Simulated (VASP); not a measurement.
# LaS in VASP: a series of runs, part 2 of 2

VASP 6.6.1.

## 4. Relaxation of the atoms, PBEsol

Input file INCAR:

```
SYSTEM = LaS
ALGO     = Normal         ! electronic algorithm
EDIFF    = 1E-7           ! SCF threshold, eV
EDIFFG   = -0.01          ! ionic threshold
ENCUT    = 450            ! plane-wave cutoff, eV
GGA      = PS             ! functional
GGA_COMPAT= .FALSE.      
IBRION   = 2              ! ionic algorithm
ISIF     = 2              ! what is computed and relaxed
ISMEAR   = -1             ! smearing method
LASPH    = .TRUE.         ! aspherical terms in the spheres
LCHARG   = .FALSE.        ! write CHGCAR
LMAXMIX  = 6              ! l up to which the mixer works
LREAL    = .FALSE.        ! projectors in reciprocal space
LWAVE    = .FALSE.        ! write WAVECAR
NELM     = 200            ! most SCF steps
NELMIN   = 4            
NSW      = 80             ! ionic steps
PREC     = Accurate       ! precision mode
SIGMA    = 0.1            ! smearing width, eV
```

Input file KPOINTS:

```
k-points
0
G
  5 5 5
  0 0 0
```

Input file POSCAR:

```
LaS
1.0
    0.0000000000      2.9270000000      2.9270000000
    2.9270000000      0.0000000000      2.9270000000
    2.9270000000      2.9270000000      0.0000000000
La S
1 1
Direct
    0.0000000000      0.0000000000      0.0000000000
    0.5000000000      0.5000000000      0.5000000000
```

Potentials or basis: VASP PAW PBE potentials, release 64 (La, S).

Command:

```bash
$ cat potpaw_PBE.64/La/POTCAR potpaw_PBE.64/S/POTCAR > POTCAR
$ mpirun -np 1 vasp_std > vasp.out
```

OUTCAR:

```text
SYSTEM = LaS
   EDIFF = 1E-7
   EDIFFG = -0.01
   ENCUT = 450
   GGA = PS
   IBRION = 2
   ISIF = 2
   ISMEAR = -1
   LASPH = .TRUE.
   LREAL = .FALSE.
   NELM = 200
   NELMIN = 4
   NSW = 80
   PREC = Accurate

 ion  position               nearest neighbor table
   1  0.000  0.000  0.000-   2 2.93   2 2.93   2 2.93   2 2.93   2 2.93   2 2.93
   2  0.500  0.500  0.500-   1 2.93   1 2.93   1 2.93   1 2.93   1 2.93   1 2.93

  LATTYP: Found a face centered cubic cell.
 ALAT       =     5.8540000000

  Lattice vectors:

 A1 = (   0.0000000000,   2.9270000000,   2.9270000000)
 A2 = (   2.9270000000,   0.0000000000,   2.9270000000)
 A3 = (   2.9270000000,   2.9270000000,   0.0000000000)

Analysis of symmetry for initial positions (statically):
=====================================================================
 Subroutine PRICEL returns:
 Original cell was already a primitive cell.

 Routine SETGRP: Setting up the symmetry group for a
 face centered cubic supercell.

 Subroutine GETGRP returns: Found 48 space group operations
 (whereof 48 operations were pure point group operations)
 out of a pool of 48 trial point group operations.

[... 161 lines left out ...]
      5      -5.0860      2.00000
      6       5.5477      2.00000
      7       5.5477      2.00000
      8       5.5477      2.00000
      9       8.9465      0.17438
     10       8.9465      0.17438
     11       8.9465      0.17438
     12       9.9298      0.00001
[... 121 lines left out ...]
 k-point    10 :      -0.4000    0.4000    0.2000
  band No.  band energies     occupation
      1     -24.1462      2.00000
      2      -8.5284      2.00000
      3      -8.1553      2.00000
      4      -8.0257      2.00000
      5      -4.3090      2.00000
      6       4.0361      2.00000
      7       4.6764      2.00000
      8       5.0545      2.00000
      9       8.6892      1.11175
     10       9.9779      0.00001
     11      10.5723      0.00000
     12      10.5753      0.00000

------------------------ aborting loop because EDIFF is reached ----------------------------------------

  FORCE on cell =-STRESS in cart. coord.  units (eV):
  Direction    XX          YY          ZZ          XY          YZ          ZX
  --------------------------------------------------------------------------------------
  -------------------------------------------------------------------------------------
  Total       -0.6887946     -0.6887946     -0.6887946     -0.0000000     -0.0000000     -0.0000000
  in kB      -22.0040247    -22.0040247    -22.0040247     -0.0000000     -0.0000000     -0.0000000
  external PRESSURE =     -22.0040247 kB  Pullay stress =       0.0000000 kB

 VOLUME and BASIS-vectors are now :
 -----------------------------------------------------------------------------
  energy-cutoff  :      450.00
  volume of cell :       50.15
      direct lattice vectors                 reciprocal lattice vectors
     0.000000000  2.927000000  2.927000000    -0.170823369  0.170823369  0.170823369
     2.927000000  0.000000000  2.927000000     0.170823369 -0.170823369  0.170823369
     2.927000000  2.927000000  0.000000000     0.170823369  0.170823369 -0.170823369

 POSITION                                       TOTAL-FORCE (eV/Angst)
 -----------------------------------------------------------------------------------
      0.00000      0.00000      0.00000         0.000000     -0.000000      0.000000
      2.92700      2.92700      2.92700        -0.000000      0.000000     -0.000000
 -----------------------------------------------------------------------------------
    total drift:                               -0.000000      0.000000      0.000000

  FREE ENERGIE OF THE ION-ELECTRON SYSTEM (eV)
  ---------------------------------------------------
  free  energy   TOTEN  =       -14.2249688154 eV

  energy  without entropy=      -14.1888888577  energy(sigma->0) =      -14.20692884

 reached required accuracy - stopping structural energy minimisation
```

OSZICAR:

```text
N       E                     dE             d eps       ncg     rms          rms(c)
DAV:   1     0.143041360921E+03    0.14304E+03   -0.58013E+03   240   0.165E+03
DAV:   2    -0.935073840277E+00   -0.14398E+03   -0.14167E+03   360   0.258E+02
DAV:   3    -0.123289190445E+02   -0.11394E+02   -0.11024E+02   336   0.110E+02
DAV:   4    -0.142805276059E+02   -0.19516E+01   -0.15227E+01   456   0.234E+01
DAV:   5    -0.143840855391E+02   -0.10356E+00   -0.10324E+00   360   0.622E+00    0.461E+00
DAV:   6    -0.142401300443E+02    0.14396E+00   -0.46467E-01   360   0.396E+00    0.307E+00
DAV:   7    -0.142242865010E+02    0.15844E-01   -0.11048E-01   408   0.256E+00    0.137E+00
DAV:   8    -0.142250847321E+02   -0.79823E-03   -0.36233E-02   400   0.190E+00    0.331E-01
DAV:   9    -0.142244940741E+02    0.59066E-03   -0.34281E-03   480   0.541E-01    0.209E-01
DAV:  10    -0.142249210334E+02   -0.42696E-03   -0.46072E-03   344   0.792E-01    0.542E-02
DAV:  11    -0.142248391825E+02    0.81851E-04   -0.95943E-04   408   0.435E-01    0.533E-02
DAV:  12    -0.142249488347E+02   -0.10965E-03   -0.55259E-04   312   0.216E-01    0.167E-02
DAV:  13    -0.142249658894E+02   -0.17055E-04   -0.11723E-04   464   0.103E-01    0.195E-02
DAV:  14    -0.142249691493E+02   -0.32598E-05   -0.24148E-05   336   0.391E-02    0.748E-03
DAV:  15    -0.142249690403E+02    0.10894E-06   -0.25701E-06   448   0.181E-02    0.482E-03
DAV:  16    -0.142249688301E+02    0.21020E-06   -0.14142E-06   328   0.122E-02    0.472E-04
DAV:  17    -0.142249688154E+02    0.14738E-07   -0.43252E-08   240   0.320E-03
   1 F= -.14224969E+02 E0= -.14206929E+02  d E =-.142250E+02
```

CONTCAR:

```text
LaS
   1.00000000000000
     0.0000000000000000    2.9270000000000000    2.9270000000000000
     2.9270000000000000    0.0000000000000000    2.9270000000000000
     2.9270000000000000    2.9270000000000000    0.0000000000000000
  La              S
     1     1
Direct
     0.0000000000000000    0.0000000000000000    0.0000000000000000
     0.5000000000000000    0.5000000000000000    0.5000000000000000

  0.00000000E+00  0.00000000E+00  0.00000000E+00
  0.00000000E+00  0.00000000E+00  0.00000000E+00
```

Wall time 17 s (1 thread of AMD EPYC 7R43 (Zen 3), shared host); peak memory 0.14 GiB.

What came out:

* Free energy: -14.2250 eV
* Pressure after relaxing: -2.2 GPa
* Band gap on the k mesh: zero (an odd number of electrons rules out a gap without spin polarisation)

Final structure:
```
La S
1.0
     0.00000    2.92700    2.92700
     2.92700    0.00000    2.92700
     2.92700    2.92700    0.00000
La S
1 1
Direct
  0.00000 0.00000 0.00000
  0.50000 0.50000 0.50000
```

Caveat: the k points lie up to 0.37 Å⁻¹ apart, too coarse for converged energies and pressures of a metal; the relaxation stopped at its first step, so nothing moved; the PAW data sets were made with another functional, which shifts forces and pressure a little; spin-orbit coupling is left out, which moves the levels of the heavy elements.
